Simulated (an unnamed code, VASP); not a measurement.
# B2O3 (Cmc2_1): VASP beside the unnamed code, part 2 of 2

Aim: how closely do two programs agree when they are given the same cell, functional and k mesh? The cell is taken from a series of runs on this material, whose earlier steps may have relaxed, scaled, displaced or heated it; both programs get it as it stands.

VASP 6.6.1 and the unnamed code.

So far: The structure; VASP: relaxation of cell and atoms, PBEsol.

## Step 3: unnamed code: relaxation of cell and atoms, PBEsol

Level of this step: the unnamed code beside VASP: Kohn-Sham DFT, plane waves, PBEsol (unnamed code).

The unnamed code runs on its default PAW (the set named soft_2) files.

The same cell, functional and mesh now go to the unnamed code.

Input file input.yaml:

```yaml
crystal:
  lattice:
    - [3.908653, -2.3092248, 0.0]
    - [3.908653, 2.3092248, 0.0]
    - [0.0, 0.0, 4.1334285]
  atoms:
    - { symbol: B, position: [0.00555993, 0.32444873, 0.56779453] }
    - { symbol: B, position: [0.99444007, 0.67555127, 0.06779453] }
    - { symbol: B, position: [0.32444873, 0.00555993, 0.06779453] }
    - { symbol: B, position: [0.67555127, 0.99444007, 0.56779453] }
    - { symbol: O, position: [0.75488107, 0.24511893, 0.50018563] }
    - { symbol: O, position: [0.24511893, 0.75488107, 0.00018563] }
    - { symbol: O, position: [0.92112219, 0.66052302, 0.41841365] }
    - { symbol: O, position: [0.07887781, 0.33947698, 0.91841365] }
    - { symbol: O, position: [0.66052302, 0.92112219, 0.91841365] }
    - { symbol: O, position: [0.33947698, 0.07887781, 0.41841365] }
basis:
  ecutwfc: 420
  xc_grid: 2
hamiltonian:
  xc: pbesol
kpoints:
  mp_grid: { grid: [7, 7, 7] }
scf:
  occupations: { method: fixed }
  max_iter: 100
relax:
  f_tol: 0.005
  max_steps: 60
  cell: {}
output:
  forces: true
  stress: true
checkpoint:
  write: "../cell.run"
  compress: false
  write_wavefunctions: false
  write_every: 100000
```

Run with:

```bash
$ dft run input.yaml --threads 2 --pin off --max-ram 3768MiB --backend cpu --events-out ev --progress --plain --runs-dir out
```

Numbers of over 12 decimals in the logs are rounded to 6 here.

What it wrote:

```text
Engine: dft, aarch64-unknown-linux-gnu
Pseudopotentials: kind: paw
Pseudopotential: B, paw, valence charge 3, recommended cutoff 420 eV (normal), B.paw
Pseudopotential: O, paw, valence charge 6, recommended cutoff 420 eV (normal), O.paw
Functional definition: PBEsol
  exchange = pbesol_x
  correlation = pbesol_c
Crystal: 10 atoms, lattice volume = 74.616 Å³
Basis set: ecut = 420 eV, 1459 PW (Γ), exchange–correlation on 64×64×60 points (8 copies of the dense FFT grid, shifted against one another)
Bands: 34, of which v1, the nominal top of the filled ones, is band 24 counted from 1 (23 counted from 0)
Symmetry: 4 space group operations
Space group: Cmc21 (ITA 36), of the structure as read, at distance tolerance 4.2e-5 Å
k-points: 64 of 343 (time reversal used)
Non-local potential: B, projectors of the file, l = 0: 2, l = 1: 2, l = 2: 1
Non-local potential: O, projectors of the file, l = 0: 2, l = 1: 2, l = 2: 1
PAW form: soft (Blöchl's): semilocal exchange-correlation on the pseudo side does not see the compensation charge
PAW frozen core: B, regenerated for the run's functional, and the local potential with it (the file was generated under x = pbe(κ = 0.804, μ = 0.219515), c = pbe(β = 0.066725))
PAW frozen core: O, regenerated for the run's functional, and the local potential with it (the file was generated under x = pbe(κ = 0.804, μ = 0.219515), c = pbe(β = 0.066725))
PAW one-centre angular grid: B, 110 points (default); XC on 64 Gauss nodes
PAW one-centre angular grid: O, 110 points (default); XC on 64 Gauss nodes
Initial density: superposition of atomic densities (neutral atoms: chi_scale 0, normalization atom), corrected by the library's trained network
Initial wavefunctions: pseudopotential atomic-orbital guess
Functional: x = pbesol(κ = 0.804, μ = 0.123457), c = pbesol(β = 0.046)
SCF iter   1: F=—  HF=-3984.956684 eV  |F-HF|=—  |Δ(HF+E_count)|=         —  Δρ=1.05e-2  dr2=5.16e-2  ethr=1.77e-3  ⟨swp⟩=4.4  Hψ=8363  notcnv=0  defer=460
preconditioner: auto → Resta (q_TF=auto, 2.535 Å⁻¹)  ε∞=3.4  [insulator: Δε(μ)=8.404 eV  Ē_g=19.357 eV  n_scr=20 (ndim 8)  ℏωp=29.8 eV  f_vac=0.040  ε∞_Penn≈3.4]
SCF iter   2: F=—  HF=-3984.942687 eV  |F-HF|=—  |Δ(HF+E_count)|=   1.40e-2  Δρ=2.24e-3  dr2=2.32e-3  ethr=1.07e-4  ⟨swp⟩=2.8  Hψ=4245  notcnv=0  defer=511
SCF iter   3: F=—  HF=-3984.942571 eV  |F-HF|=—  |Δ(HF+E_count)|=   1.17e-4  Δρ=1.03e-3  dr2=5.36e-4  ethr=4.83e-6  ⟨swp⟩=2.8  Hψ=3046  notcnv=0  defer=448
automatic band count: iteration 3 solves 33 bands in place of 34: the levels show a gap, and the empty bands left out lie too high to hold charge; the band table lists the bands solved (type scf.n_extra_bands for more)
SCF iter   4: F=—  HF=-3984.942562 eV  |F-HF|=—  |Δ(HF+E_count)|=   8.65e-6  Δρ=1.89e-4  dr2=1.63e-5  ethr=1.12e-6  ⟨swp⟩=2.2  Hψ=3306  notcnv=0  defer=448
SCF iter   5: F=—  HF=-3984.942556 eV  |F-HF|=—  |Δ(HF+E_count)|=   6.35e-6  Δρ=6.88e-5  dr2=2.40e-6  ethr=3.39e-8  ⟨swp⟩=2.0  Hψ=3303  notcnv=0  defer=310
SCF iter   6: F=—  HF=-3984.942556 eV  |F-HF|=—  |Δ(HF+E_count)|=   7.49e-7  Δρ=1.80e-5  dr2=2.09e-7  ethr=4.99e-9  ⟨swp⟩=2.1  Hψ=2838  notcnv=0  defer=310
SCF iter   7: F=-3984.942556 eV  HF=-3984.942556 eV  |F-HF|=4.43e-9  |Δ(HF+E_count)|=   1.27e-7  Δρ=2.61e-6  dr2=5.18e-9  ethr=2.08e-10  ⟨swp⟩=4.8  Hψ=6892  notcnv=0
SCF 1 converged in 7 iterations: F = -3984.942556 eV  dr2 = 5.18e-9
  greatest PAW one-centre occupation: 0.861 electrons in one spin orbital (limit 2), on the O atom at site 5 (counted from 0), in its partial waves of l = 0
relax step   1: F+E_penalty+E_count = -3984.94255647 eV  Δ(F+E_penalty+E_count) = +0.000e0 eV  max|allowed force component| = 7.444e-2 eV/Å  Δτ_max = 0.0000 Å  P = +0.763 GPa  Ω = 74.616 Å³  (7 SCF iters, dr2 threshold 1.00e-7 eV, accepted)
[...]
relax step   5: F+E_penalty+E_count = -3984.94234960 eV  Δ(F+E_penalty+E_count) = +9.640e-5 eV  max|allowed force component| = 5.876e-4 eV/Å  Δτ_max = 0.0012 Å  P = +0.003 GPa  Ω = 74.798 Å³  energy of the carried Pulay correction = -1.233e-3 eV  (6 SCF iters, dr2 threshold 2.35e-9 eV, accepted)
[...]
relax step   6: F+E_penalty+E_count = -3984.94364533 eV  Δ(F+E_penalty+E_count) = -1.296e-3 eV  max|allowed force component| = 6.763e-4 eV/Å  Δτ_max = 0.0000 Å  P = +0.034 GPa  Ω = 74.798 Å³  stress off target by 5.28e-2 GPa  SCF on the basis re-selected at this cell (its energy is not comparable with the rows above)  (4 SCF iters)
[...]
relax step   7: F+E_penalty+E_count = -3984.94355438 eV  Δ(F+E_penalty+E_count) = +9.095e-5 eV  max|allowed force component| = 3.586e-4 eV/Å  Δτ_max = 0.0003 Å  P = +0.004 GPa  Ω = 74.812 Å³  energy of the carried Pulay correction = -9.301e-5 eV  (4 SCF iters, dr2 threshold 6.98e-9 eV, accepted)
[...]
relax step   8: F+E_penalty+E_count = -3984.94363491 eV  Δ(F+E_penalty+E_count) = -8.054e-5 eV  max|allowed force component| = 3.710e-4 eV/Å  Δτ_max = 0.0000 Å  P = +0.005 GPa  Ω = 74.812 Å³  stress off target by 8.36e-3 GPa  SCF on the basis re-selected at this cell (its energy is not comparable with the rows above)  (4 SCF iters)
basis re-selected at this cell: Δ(F+E_penalty+E_count) = -8.054e-5 eV, ΔP = +0.001 GPa vs the last step (what re-selecting the basis moved, of the pressure what is left beyond the Pulay correction that the steps carried, after the strain that the cell walked since its last selection, with what the two solves' SCF thresholds leave and, on support functions, any second-order correction that the steps lacked; it is no m [...]
SCF converged after 4 iterations
Free energy (F): -3984.943635 eV
Harris-Foulkes:  -3984.943635 eV  (|F-HF|=3.64e-12)
Internal energy: -3984.943635 eV  (E = F + TS)
E sigma→0 (E₀):  -3984.943635 eV
Fermi energy:    5.819132 eV
--- Per-component energies (eV) ---
  E_band       = -112.233802
  E_kinetic    = 1261.499683
  E_local      = -2426.869716  (includes V_loc(G=0)·N_el)
  E_nonlocal   = 336.067928
  E_hartree    = 830.906163
  E_xc         = -563.940382
  E_vxc        = -712.191686  (∫ρ·V_xc dr)
  E_paw        = -1222.352129  (= ΣΔE_a)
  E_vpaw       = -232.567791  (= ΣTr[D̂ρ^β])
  E_aug_tail   = 0.015451  (compensation charges beyond the density's cutoff)
  E_ewald      = -2200.541203
  E_core_change = 0.270571  (= ΣΔE_core)
  E_smearing   = -0.000000  (= −TS)
  E_closure    = -0.000000  (closes the sum)
  Σ components = -3984.943635   (vs F -3984.943635, Δ=0.00e0)
--- Forces (eV/Å), atoms counted from 1 ---
  atom   1  B     -0.00037102     0.00008252    -0.00004840
  atom   2  B      0.00037102    -0.00008252    -0.00004840
  atom   3  B     -0.00037102    -0.00008252    -0.00004840
  atom   4  B      0.00037102     0.00008252    -0.00004840
  atom   5  O      0.00000000     0.00005976    -0.00003389
  atom   6  O      0.00000000    -0.00005976    -0.00003389
  atom   7  O     -0.00019728    -0.00015760     0.00006547
  atom   8  O      0.00019728     0.00015760     0.00006547
  atom   9  O     -0.00019728     0.00015760     0.00006547
  atom  10  O      0.00019728    -0.00015760     0.00006547
  max |Σ_I F_I| component: 5.09e-7 eV/Å
--- Stress (GPa, compression-positive) ---
       -0.001125       0.000000       0.000000
        0.000000       0.007432       0.000000
        0.000000       0.000000       0.008359
  P = ⅓ Tr σ = 0.0049 GPa (0.049 kbar)
--- Relaxed structure (6 steps of the walk, 6 accepted, 2 SCFs on fresh bases) ---
  F+E_penalty+E_count = -3984.94363491 eV   max|allowed force component| = 3.710e-4 eV/Å   (the final SCF, on the basis selected at the relaxed cell)
  cell:  # Å, volume = 74.8121 Å³
    - [3.913068, -2.312125, 0.0]
    - [3.913068, 2.312125, 0.0]
    - [0.0, 0.0, 4.134405]
  atoms:
    - { symbol: B, position: [0.0063255, 0.323948, 0.567691] }
    - { symbol: B, position: [0.993674, 0.676052, 0.067691] }
    - { symbol: B, position: [0.323948, 0.0063255, 0.067691] }
    - { symbol: B, position: [0.676052, 0.993674, 0.567691] }
    - { symbol: O, position: [0.755186, 0.244814, 0.500011] }
    - { symbol: O, position: [0.244814, 0.755186, 1.0862932412236443e-5] }
    - { symbol: O, position: [0.920887, 0.660302, 0.418605] }
    - { symbol: O, position: [0.079113, 0.339698, 0.918605] }
    - { symbol: O, position: [0.660302, 0.920887, 0.918605] }
    - { symbol: O, position: [0.339698, 0.079113, 0.418605] }
```

The job ended after 73 s (2 threads of Arm Neoverse N1, shared host).

## Step 4: Differences

Known differences besides the potentials themselves: fixed occupations in the unnamed code, narrow Gaussian smearing in VASP; the cutoff is 420 eV in the unnamed code and 600 eV in VASP; the unnamed code makes its cores anew for this functional, VASP keeps those of its PBE data sets; the unnamed code adds a Pulay correction to the stress that steers its cell, VASP none. Total energies have different zeros and are not compared.

The two programs side by side:

```tsv
quantity	unnamed code	VASP	difference
volume (Å³)	74.81	74.93	-0.15 %
edge a after relaxation, in the typed setting (Å)	4.545	4.549	-0.08 %
edge c after relaxation, in the typed setting (Å)	4.134	4.136	-0.04 %
```

## Step 5: Summary of results

- difference in volume (relaxation of cell and atoms, PBEsol): -0.15 %

**Reading.** The difference in volume is -0.15 % (relaxation of cell and atoms, PBEsol), within the 1.2 % picked in this series as the mark of a large difference, as far as the stopping tolerances let one tell. Such differences can come from data sets, numerical settings and the points named under the comparisons, not from the functional's error against experiment.

[Lines on the potential files, build, host, timing and source positions are cut from VASP's logs without a mark.]

[Logs are printed without paths, hosts, clocks, repeated set-up lines and the standing remarks that a program may print on its own settings, such as how far it seeks lower states.]

[Hosts, paths, dates, database ids (printed as entryN), source tags and the programs' standing remarks are cut or masked in the printed files.]

[VASP runs that did not converge can be left out without a line of their own.]
